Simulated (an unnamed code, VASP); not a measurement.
## Sr (Strontium): VASP beside the unnamed code

Wanted: the spread between two codes on one cell, functional and k mesh.

Main program and level: unnamed code; plane waves, with VASP 6.6.1 beside it; single point at PBE and band structure at PBE.

## Step 1: The starting structure

It takes space group Fm-3m (No. 225, cubic). Conventional cell: a = 6.085 Å, b = 6.085 Å, c = 6.085 Å, α = 90.00°, β = 90.00°, γ = 90.00°. Nearest to Sr lie 12 Sr at 4.30 Å.

## Step 2: VASP: single point, PBE

With cell and atoms fixed, the geometry can't cause a difference; cores, projectors, grids and the points listed under the comparison can.

Lines of VASP's logs that name or quote its potential files are left out.

Input file INCAR:

```
SYSTEM = Sr
PREC = Accurate
ENCUT = 400
EDIFF = 1E-06
NELM = 100
ISMEAR = -1
SIGMA = 0.05
LREAL = .FALSE.
ALGO = Normal
GGA = PE
NBANDS = 11
LORBIT = 11
LWAVE = .FALSE.
LCHARG = .FALSE.
KPAR = 2
ISIF = 2
```

Input file POSCAR:

```
Sr
1.0
    0.0000000000      3.0423500000      3.0423500000
    3.0423500000      0.0000000000      3.0423500000
    3.0423500000      3.0423500000      0.0000000000
Sr
1
Direct
    0.0000000000      0.0000000000      0.0000000000
```

Input file KPOINTS:

```
Automatic mesh
0
Gamma
6 6 6
0 0 0
```

The projector-augmented-wave data sets are Sr_sv (PBE family, release 64).

On the command line:

```sh
mpirun -np 2 vasp_std
```

Numbers of over 12 decimals in the logs are rounded to 6 here.

Output:

```text
[banner, memory and clock lines left out]
running    2 mpi-ranks, on    1 nodes
 distrk:  each k-point on    1 cores,    2 groups
 distr:  one band on    1 cores,    1 groups

 POSCAR found type information on POSCAR Sr
 POSCAR found :  1 types and       1 ions
 LDA part: xc-table for (Slater+PW92), standard interpolation
 POSCAR, INCAR and KPOINTS ok, starting setup
 FFT: planning ... GRIDC
 FFT: planning ... GRID_SOFT
 FFT: planning ... GRID
 WAVECAR not read
 entering main loop
       N       E                     dE             d eps       ncg     rms          rms(c)
DAV:   1     0.308014807904E+02    0.30801E+02   -0.42301E+03   352   0.647E+02
DAV:   2    -0.199931980378E+00   -0.31001E+02   -0.30467E+02   428   0.138E+02
DAV:   3    -0.155074459036E+01   -0.13508E+01   -0.13326E+01   510   0.217E+01
DAV:   4    -0.161735318489E+01   -0.66609E-01   -0.66424E-01   459   0.438E+00
DAV:   5    -0.161866395956E+01   -0.13108E-02   -0.13107E-02   493   0.511E-01    0.111E+01
DAV:   6    -0.161948918322E+01   -0.82522E-03   -0.67067E-03   400   0.897E-01    0.627E+00
DAV:   7    -0.162034914661E+01   -0.85996E-03   -0.11316E-02   388   0.115E+00    0.285E-01
DAV:   8    -0.162033321939E+01    0.15927E-04   -0.14427E-03   557   0.210E-01    0.765E-02
DAV:   9    -0.162035083736E+01   -0.17618E-04   -0.11525E-05   418   0.330E-02    0.293E-02
DAV:  10    -0.162036848590E+01   -0.17649E-04   -0.55214E-06   428   0.200E-02    0.420E-03
DAV:  11    -0.162036734168E+01    0.11442E-05   -0.40987E-07   302   0.493E-03    0.257E-03
DAV:  12    -0.162036718437E+01    0.15732E-06   -0.52479E-08   226   0.177E-03
   1 F= -.16203672E+01 E0= -.16105883E+01  d E =-.195577E-01
```

From OUTCAR (step 2):

```text
ion  position               nearest neighbor table
   1  0.000  0.000  0.000-

  LATTYP: Found a face centered cubic cell.
 ALAT       =     6.0847000000

 Subroutine GETGRP returns: Found 48 space group operations
 (whereof 48 operations were pure point group operations)

The static configuration has the point symmetry O_h .

 Found     16 irreducible k-points:

   k-points           NKPTS =     16   k-points in BZ     NKDIM =     16   number of bands    NBANDS=     11

   dimension x,y,z NGX =    28 NGY =   28 NGZ =   28
   dimension x,y,z NGXF=    56 NGYF=   56 NGZF=   56

   ENCUT  =  400.0 eV  29.40 Ry    5.42 a.u.   7.02  7.02  7.02*2*pi/ulx,y,z

   NELECT =      10.0000    total number of electrons

 k-points in reciprocal lattice and weights: Automatic mesh
   0.00000000  0.00000000  0.00000000       0.005
   0.16666667  0.00000000  0.00000000       0.037
   0.33333333  0.00000000  0.00000000       0.037
   0.50000000  0.00000000  0.00000000       0.019
   0.16666667  0.16666667  0.00000000       0.028
   0.33333333  0.16666667  0.00000000       0.111
   0.50000000  0.16666667  0.00000000       0.111
  -0.33333333  0.16666667  0.00000000       0.111
  -0.16666667  0.16666667  0.00000000       0.056
[...]
-0.33333333  0.33333333  0.16666667       0.111
  -0.33333333  0.50000000  0.16666667       0.056

 average (electrostatic) potential at core
       1 -41.1443

 E-fermi :   1.4991

 k-point     1 :       0.0000    0.0000    0.0000
  band No.  band energies     occupation
      1     -35.1537      2.00000
      2     -17.0445      2.00000
      3     -17.0445      2.00000
      4     -17.0445      2.00000
      5      -2.1067      2.00000
      6       3.8244      0.00000
      7       3.8244      0.00000
      8       3.8244      0.00000
      9       5.2551      0.00000
     10       5.2551      0.00000
    ...

 k-point     2 :       0.1667    0.0000    0.0000
  band No.  band energies     occupation
      1     -35.1506      2.00000
      2     -17.0903      2.00000
      3     -17.0507      2.00000
      4     -17.0507      2.00000
      5      -1.6794      2.00000
      6       3.2445      0.00000
      7       3.9765      0.00000
      8       3.9765      0.00000
      9       5.0886      0.00000
     10       5.0886      0.00000
    ...

 k-point     3 :       0.3333    0.0000    0.0000
  band No.  band energies     occupation
      1     -35.1444      2.00000
      2     -17.1800      2.00000
      3     -17.0631      2.00000
      4     -17.0631      2.00000
      5      -0.5692      2.00000
      6       2.2679      0.00000
      7       3.8426      0.00000
      8       3.8426      0.00000
      9       5.5935      0.00000
     10       5.5935      0.00000
    ...

  Total       -0.1052859     -0.1052859     -0.1052859     -0.0000000      0.0000000     -0.0000000
  in kB       -2.9951818     -2.9951818     -2.9951818     -0.0000000      0.0000000     -0.0000000
  external PRESSURE =      -2.9951818 kB  Pullay stress =       0.0000000 kB

  energy-cutoff  :      400.00
  volume of cell :       56.32
      direct lattice vectors                 reciprocal lattice vectors
     0.000000000  3.042350000  3.042350000    -0.164346640  0.164346640  0.164346640
     3.042350000  0.000000000  3.042350000     0.164346640 -0.164346640  0.164346640
     3.042350000  3.042350000  0.000000000     0.164346640  0.164346640 -0.164346640

 POSITION                                       TOTAL-FORCE (eV/Angst)
 -----------------------------------------------------------------------------------
      0.00000      0.00000      0.00000         0.000000     -0.000000     -0.000000
 -----------------------------------------------------------------------------------
    total drift:                               -0.000000     -0.000000     -0.000000

  FREE ENERGIE OF THE ION-ELECTRON SYSTEM (eV)
  ---------------------------------------------------
  free  energy   TOTEN  =        -1.6203671844 eV

  energy  without entropy=       -1.6008094773  energy(sigma->0) =       -1.61058833

 total charge
# of ion       s       p       d       tot
------------------------------------------
    1        2.062   5.708   0.129   7.900

[... 3 further parts left out ...]
```

The gap is under twice the smearing width, so the edge states are partly filled and the run can't tell a small gap from a semimetal.

## Step 3: unnamed code: single point, PBE

The unnamed code runs on its default PAW (the set named soft_2) files.

The same cell, functional, mesh and smearing now go to the unnamed code, which takes its cutoff from its data sets.

Input file input.yaml:

```yaml
crystal:
  lattice:
    - [0.0, 3.04235, 3.04235]
    - [3.04235, 0.0, 3.04235]
    - [3.04235, 3.04235, 0.0]
  atoms:
    - { symbol: Sr, position: [0.0, 0.0, 0.0] }
hamiltonian:
  xc: pbe
  pseudopotentials: { kind: paw }
kpoints:
  mp_grid: { grid: [6, 6, 6] }
scf:
  occupations: { method: fermi_dirac, width: 0.05 }
  n_extra_bands: 4
output:
  forces: true
  stress: true
  eigenvalues: true
  write_density: true
  write_potential: true
  elf: true
  volumetric_format: npy
```

On the command line:

```sh
dft run input.yaml --threads 2 --pin off --max-ram 4608MiB --backend cpu --events-out ev --progress --plain --runs-dir out
```

Output:

```text
scf.n_extra_bands = 4 over 5 filled bands (N_el = 10.0): the run solves 9 bands
Engine: dft, aarch64-unknown-linux-gnu
Pseudopotentials: kind: paw
Pseudopotential: Sr, paw, valence charge 10, recommended cutoff 420 eV (normal), Sr.paw
Functional definition: PBE
  parameter kappa = 0.804
  parameter beta = 0.066725
  exchange = pbe_x(kappa = kappa, mu = beta*pi^2/3)
  correlation = pbe_c(beta = beta)
Crystal: 1 atoms, lattice volume = 56.319 Å³
Basis set: ecut = 420 eV, 1067 PW (Γ), exchange–correlation on 60×60×60 points (8 copies of the dense FFT grid, shifted against one another)
Bands: 9, of which v1, the nominal top of the filled ones, is band 5 counted from 1 (4 counted from 0)
Symmetry: 48 space group operations
Space group: Fm-3m (ITA 225), of the structure as read, at distance tolerance 3.8e-5 Å
k-points: 16 of 216
Non-local potential: Sr, projectors of the file, l = 0: 3, l = 1: 2, l = 2: 2
PAW form: soft (Blöchl's): semilocal exchange-correlation on the pseudo side does not see the compensation charge
PAW one-centre angular grid: Sr, 110 points (default); XC on 64 Gauss nodes
Initial density: superposition of atomic densities (neutral atoms: chi_scale 0, normalization atom), corrected by the library's trained network
Initial wavefunctions: pseudopotential atomic-orbital guess
Functional: x = pbe(κ = 0.804, μ = 0.219515), c = pbe(β = 0.066725)
SCF iter   1: F=—  HF=-3544.203989 eV  |F-HF|=—  |Δ(HF+E_count)|=         —  Δρ=6.94e-4  dr2=2.72e-4  ethr=1.77e-3  ⟨swp⟩=7.0  Hψ=1252  notcnv=0
preconditioner: auto → none  [metal: Δε(μ)=0.036 eV  Ē_g=3.437 eV  σ=0.050 eV  W_gap=0.18  n_scr=8 (ndim 8)  ℏωp=7.0 eV  f_vac=0.000  D(μ)=2.62/eV (n_scr^D=14)  sad-step TF]
SCF iter   2: F=—  HF=-3544.204579 eV  |F-HF|=—  |Δ(HF+E_count)|=   5.91e-4  Δρ=3.87e-4  dr2=1.13e-4  ethr=2.72e-6  ⟨swp⟩=3.7  Hψ=424  notcnv=0
SCF iter   3: F=—  HF=-3544.204628 eV  |F-HF|=—  |Δ(HF+E_count)|=   4.86e-5  Δρ=1.45e-4  dr2=1.03e-5  ethr=1.13e-6  ⟨swp⟩=1.0  Hψ=144  notcnv=0
SCF iter   4: F=—  HF=-3544.204624 eV  |F-HF|=—  |Δ(HF+E_count)|=   3.46e-6  Δρ=7.12e-5  dr2=1.12e-6  ethr=1.03e-7  ⟨swp⟩=2.1  Hψ=188  notcnv=0
iter 5 did not close the SCF: its close was put off for the readings that it lacked (scf_convergence_deferred on its scf_iter line)
SCF iter   5: F=-3544.204624 eV  HF=-3544.204624 eV  |F-HF|=1.05e-8  |Δ(HF+E_count)|=   2.24e-9  Δρ=1.24e-5  dr2=3.06e-8  ethr=1.12e-8  ⟨swp⟩=2.0  Hψ=173  notcnv=0
SCF iter   6: F=-3544.204624 eV  HF=-3544.204624 eV  |F-HF|=4.55e-13  |Δ(HF+E_count)|=   7.49e-9  Δρ=8.09e-7  dr2=1.48e-10  ethr=3.06e-10  ⟨swp⟩=7.1  Hψ=1015  notcnv=0
SCF 1 converged in 6 iterations: F = -3544.204624 eV  dr2 = 1.48e-10
  greatest PAW one-centre occupation: 0.988 electrons in one spin orbital (limit 2), on the Sr atom at site 0 (counted from 0), in its partial waves of l = 0
SCF converged after 6 iterations
Free energy (F): -3544.204624 eV
Harris-Foulkes:  -3544.204624 eV  (|F-HF|=4.55e-13)
Internal energy: -3544.184949 eV  (E = F + TS)
E sigma→0 (E₀):  -3544.194787 eV
Entropy (-TS):   -0.019675 eV (-19.675 meV/atom)
Fermi energy:    4.904022 eV
--- Per-component energies (eV) ---
  E_band       = -138.157590
  E_kinetic    = 241.306694
  E_local      = -777.428841  (includes V_loc(G=0)·N_el)
  E_nonlocal   = 202.797550
  E_hartree    = 197.503122
  E_xc         = -171.144098
  E_vxc        = -159.136098  (∫ρ·V_xc dr)
  E_paw        = -2694.707924  (= ΣΔE_a)
  E_vpaw       = -40.702939  (= ΣTr[D̂ρ^β])
  E_aug_tail   = -0.000001  (compensation charges beyond the density's cutoff)
  E_ewald      = -542.511450
  E_smearing   = -0.019675  (= −TS)
  E_closure    = 0.000000  (closes the sum)
  Σ components = -3544.204624   (vs F -3544.204624, Δ=0.00e0)
--- Forces (eV/Å), atoms counted from 1 ---
  atom   1  Sr     0.00000000     0.00000000    -0.00000000
  max |Σ_I F_I| component: 2.05e-32 eV/Å
--- Stress (GPa, compression-positive) ---
       -0.286133      -0.000000      -0.000000
       -0.000000      -0.286133       0.000000
       -0.000000      -0.000000      -0.286133
  P = ⅓ Tr σ = -0.2861 GPa (-2.861 kbar)
--- Band table (eV; the first three rows and the last of 16) ---
  k-point 0: bands = ["-31.7180", "-13.6120", "-13.6120", "-13.6120", "1.2997", "7.2368", "7.2368", "7.2368", "8.6691"]
  k-point 1: bands = ["-31.7149", "-13.6580", "-13.6183", "-13.6183", "1.7269", "6.6523", "7.3878", "7.3878", "8.5000"]
  k-point 2: bands = ["-31.7087", "-13.7481", "-13.6307", "-13.6307", "2.8366", "5.6722", "7.2541", "7.2541", "9.0032"]
  k-point 15: bands = ["-31.7015", "-13.7560", "-13.7041", "-13.6792", "4.7574", "5.3919", "5.6962", "7.5991", "9.9809"]
```

It took 1 s on 2 threads of Arm Neoverse N1, shared host; peak memory 0.26 GiB; 1.5 s of CPU time.

The run ends at a pressure of -0.29 GPa.

## Step 4: Comparison

Known differences besides the potentials themselves: the cutoff is 420 eV in the unnamed code and 400 eV in VASP; VASP leaves aspherical gradient terms in its spheres out (LASPH is not set), the unnamed code keeps them. Total energies have different zeros and are not compared.

Both answers:

```csv
quantity,unnamed code,VASP,difference
pressure (GPa),-0.29,-0.30,+0.01
```

## Step 5: VASP: band structure, PBE

With cell and atoms fixed, the geometry can't cause a difference; cores, projectors, grids and the points listed under the comparison can. The cell compared in this pair holds 58.57 Å³, against 56.32 Å³ for the pair before.

INCAR: that of step 2 with these lines changed.

```diff
@@ -10,3 +10,3 @@
 GGA = PE
-NBANDS = 11
+NBANDS = 16
 LORBIT = 11
@@ -15,2 +15 @@
 KPAR = 2
-ISIF = 2
```

Input file POSCAR:

```
Sr
1.0
    0.0000000000      3.0823855122      3.0823855122
    3.0823855122      0.0000000000      3.0823855122
    3.0823855122      3.0823855122      0.0000000000
Sr
1
Direct
    0.0000000000      0.0000000000      0.0000000000
```

Input file KPOINTS:

```
Automatic mesh
0
Gamma
11 11 11
0 0 0
```

Input file KPOINTS_OPT:

```
Line mode
16
Line-mode
Reciprocal
  0.00000000   0.00000000   0.00000000 GAMMA
  0.50000000   0.00000000   0.50000000 X

  0.50000000   0.00000000   0.50000000 X
  0.50000000   0.25000000   0.75000000 W

  0.50000000   0.25000000   0.75000000 W
  0.37500000   0.37500000   0.75000000 K

  0.37500000   0.37500000   0.75000000 K
  0.00000000   0.00000000   0.00000000 GAMMA

  0.00000000   0.00000000   0.00000000 GAMMA
  0.50000000   0.50000000   0.50000000 L

  0.50000000   0.50000000   0.50000000 L
  0.62500000   0.25000000   0.62500000 U

  0.62500000   0.25000000   0.62500000 U
  0.50000000   0.25000000   0.75000000 W

  0.50000000   0.25000000   0.75000000 W
  0.50000000   0.50000000   0.50000000 L

  0.50000000   0.50000000   0.50000000 L
  0.37500000   0.37500000   0.75000000 K

  0.62500000   0.25000000   0.62500000 U
  0.50000000   0.00000000   0.50000000 X
```

On the command line:

```sh
mpirun -np 2 vasp_std
```

Output:

```text
[... set-up lines as in an earlier step ...]
 entering main loop
       N       E                     dE             d eps       ncg     rms          rms(c)
DAV:   1     0.275334179320E+02    0.27533E+02   -0.38817E+03  1808   0.437E+02
DAV:   2    -0.485462774153E+00   -0.28019E+02   -0.27317E+02  2416   0.107E+02
DAV:   3    -0.161087621555E+01   -0.11254E+01   -0.11173E+01  2472   0.145E+01
DAV:   4    -0.163159175535E+01   -0.20716E-01   -0.20701E-01  2384   0.167E+00
[...]
DAV:   9    -0.163482701305E+01   -0.22778E-04   -0.16781E-05  2000   0.243E-02    0.250E-02
DAV:  10    -0.163483797960E+01   -0.10967E-04   -0.50122E-06  2520   0.116E-02    0.283E-03
DAV:  11    -0.163483766292E+01    0.31668E-06   -0.22621E-07  1184   0.254E-03
   1 F= -.16348377E+01 E0= -.16290568E+01  d E =-.115618E-01
 Start KPOINTS_OPT (optional k-point list driver)
k-point batch [1-56\160]
       N       E                     dE             ncg
DAV:   1    -0.803125501651E+04   -0.21939E+05     1800
DAV:   2    -0.966372821799E+04   -0.16325E+04     2472
DAV:   3    -0.972614214951E+04   -0.62414E+02     2456
DAV:   4    -0.972720085095E+04   -0.10587E+01     2224
DAV:   5    -0.972721261434E+04   -0.11763E-01     2432
DAV:   6    -0.972721271978E+04   -0.10544E-03     2248
DAV:   7    -0.972721272243E+04   -0.26518E-05     1712
DAV:   8    -0.972721272253E+04   -0.10221E-06     1312
[...]
k-point batch [113-160\160]
       N       E                     dE             ncg
DAV:   1    -0.449422216525E+04   -0.20363E+05     1544
DAV:   2    -0.592478889628E+04   -0.14306E+04     2136
DAV:   3    -0.597417259314E+04   -0.49384E+02     2032
DAV:   4    -0.597558011728E+04   -0.14075E+01     2168
DAV:   5    -0.597559411087E+04   -0.13994E-01     2040
DAV:   6    -0.597559424300E+04   -0.13213E-03     2096
DAV:   7    -0.597559424562E+04   -0.26159E-05     1520
DAV:   8    -0.597559424570E+04   -0.85651E-07     1376
```

Parts of OUTCAR (step 5):

```text
  Total       -0.2577620     -0.2577620     -0.2577620      0.0000000      0.0000000     -0.0000000
  in kB       -7.0508047     -7.0508047     -7.0508047      0.0000000      0.0000000     -0.0000000
  external PRESSURE =      -7.0508047 kB  Pullay stress =       0.0000000 kB

 POSITION                                       TOTAL-FORCE (eV/Angst)
 -----------------------------------------------------------------------------------
      0.00000      0.00000      0.00000         0.000000      0.000000      0.000000
 -----------------------------------------------------------------------------------
    total drift:                               -0.000000     -0.000000     -0.000000

  FREE ENERGIE OF THE ION-ELECTRON SYSTEM (eV)
  ---------------------------------------------------
  free  energy   TOTEN  =        -1.6348376629 eV

  energy  without entropy=       -1.6232758725  energy(sigma->0) =       -1.62905677

[... 3 further parts left out ...]
[key lines of the parts left out:]
E-fermi :   1.3666
```

The run ends at a pressure of -0.71 GPa.

## Step 6: unnamed code: band structure, PBE

The same cell, functional, mesh and smearing now go to the unnamed code, which takes its cutoff from its data sets.

The cell is taken from a series of VASP runs on this material, whose earlier steps may have relaxed, scaled or displaced it; both programs get it as it stands.

Input file input.yaml:

```yaml
crystal:
  lattice:
    - [0.0, 3.0823855122, 3.0823855122]
    - [3.0823855122, 0.0, 3.0823855122]
    - [3.0823855122, 3.0823855122, 0.0]
  atoms:
    - { symbol: Sr, position: [0.0, 0.0, 0.0] }
hamiltonian:
  xc: pbe
  pseudopotentials: { kind: paw }
kpoints:
  mp_grid: { grid: [11, 11, 11] }
  band_path:
    path:
      - [0.0, 0.0, 0.0]
      - [0.16667, 0.0, 0.16667]
      - [0.33333, 0.0, 0.33333]
      - [0.5, 0.0, 0.5]
      - [0.5, 0.08333, 0.58333]
      - [0.5, 0.18333, 0.68333]
      - [0.5, 0.25, 0.75]
      - [0.45, 0.3, 0.75]
      - [0.40833, 0.34167, 0.75]
      - [0.35, 0.35, 0.7]
      - [0.225, 0.225, 0.45]
      - [0.075, 0.075, 0.15]
      - [0.03333, 0.03333, 0.03333]
      - [0.23333, 0.23333, 0.23333]
      - [0.4, 0.4, 0.4]
      - [0.51667, 0.46667, 0.51667]
      - [0.55833, 0.38333, 0.55833]
      - [0.60833, 0.28333, 0.60833]
      - [0.60833, 0.25, 0.64167]
      - [0.55833, 0.25, 0.69167]
      - [0.51667, 0.25, 0.73333]
      - [0.5, 0.3, 0.7]
      - [0.5, 0.38333, 0.61667]
      - [0.5, 0.48333, 0.51667]
      - [0.475, 0.475, 0.55]
      - [0.425, 0.425, 0.65]
      - [0.38333, 0.38333, 0.73333]
      - [0.59167, 0.18333, 0.59167]
      - [0.55, 0.1, 0.55]
      - [0.5, 0.0, 0.5]
    npoints: 1
scf:
  occupations: { method: fermi_dirac, width: 0.05 }
  n_extra_bands: 6
output:
  forces: true
  stress: true
  eigenvalues: true
```

On the command line:

```sh
dft run input.yaml --threads 2 --pin off --max-ram 4608MiB --backend cpu --events-out ev --progress --plain --runs-dir out
```

Output:

```text
[...]
Crystal: 1 atoms, lattice volume = 58.572 Å³
Basis set: ecut = 420 eV, 1139 PW (Γ), exchange–correlation on 60×60×60 points (8 copies of the dense FFT grid, shifted against one another)
Bands: 11, of which v1, the nominal top of the filled ones, is band 5 counted from 1 (4 counted from 0)
Symmetry: 48 space group operations
[...]
k-points: 56 of 1331
[...]
k-point 0: bands = [... 1 lower, -13.9687, -13.9687, -13.9687, 1.0988, 6.9271, 6.9271, 6.9271, 8.2969, ... 2 higher]
  k-point 1: bands = [... 1 lower, -13.9814, -13.9705, -13.9705, 1.2240, 6.7316, 6.9847, 6.9847, 8.2210, ... 2 higher]
  k-point 2: bands = [... 1 lower, -14.0150, -13.9751, -13.9751, 1.5865, 6.2784, 7.0829, 7.0829, 8.1366, ... 2 higher]
  k-point 55: bands = [... 1 lower, -14.0759, -14.0674, -14.0239, 4.7269, 5.1297, 5.2892, 6.9004, 9.2701, ... 2 higher]
[key lines of the parts left out:]
SCF converged after 6 iterations
Free energy (F): -3544.219036 eV
Fermi energy:    4.639827 eV
P = ⅓ Tr σ = -0.6912 GPa (-6.912 kbar)
```

Wall time 2.5 s (2 threads); peak memory 0.29 GiB; 4.4 s of CPU time.

## Step 7: Side by side

Both answers:

```csv
quantity,unnamed code,VASP,difference
pressure (GPa),-0.69,-0.71,+0.01
```

Levels from 3 eV below to 2 eV above the Fermi level differ by 4 meV r.m.s. and 8 meV at most; each VASP level is matched to the nearest of the unnamed code, which flatters the figure a little.

## Step 8: Further runs

Further runs change the set-up of one program: the unnamed code's method, potentials or start, or VASP's data sets, cutoff or form of LDA. The table gives the unnamed code less VASP for each quantity, since a change that brings one quantity closer may part another.

```csv
run,pressure (GPa)
as above,0.014
The unnamed code's all-electron LAPW method,0.014
```

The further unnamed-code run took 4.4 s on 2 threads of Arm Neoverse N1, shared host.

## Step 9: What came out

| Item | Value |
| --- | --- |
| difference in pressure (single point, PBE) | 0.013 GPa |
| r.m.s. difference of levels near the Fermi level (band structure, PBE) | 3.6 meV |

In words: The r.m.s. difference of levels near the Fermi level is 3.6 meV (band structure, PBE), within the 80 meV picked in this series as the mark of a large difference. For band structure, PBE, no further run moves any of the tabulated differences by more than a quarter of its size. Such differences can come from data sets, numerical settings and the points named under the comparisons, not from the functional's error against experiment.

[Lines on the potential files, build, host, timing and source positions are cut from VASP's logs without a mark.]

[Logs are printed without paths, hosts, clocks, repeated set-up lines and the standing remarks that a program may print on its own settings, such as how far it seeks lower states.]

[Hosts, paths, dates, database ids (printed as entryN), source tags and the programs' standing remarks are cut or masked in the printed files.]
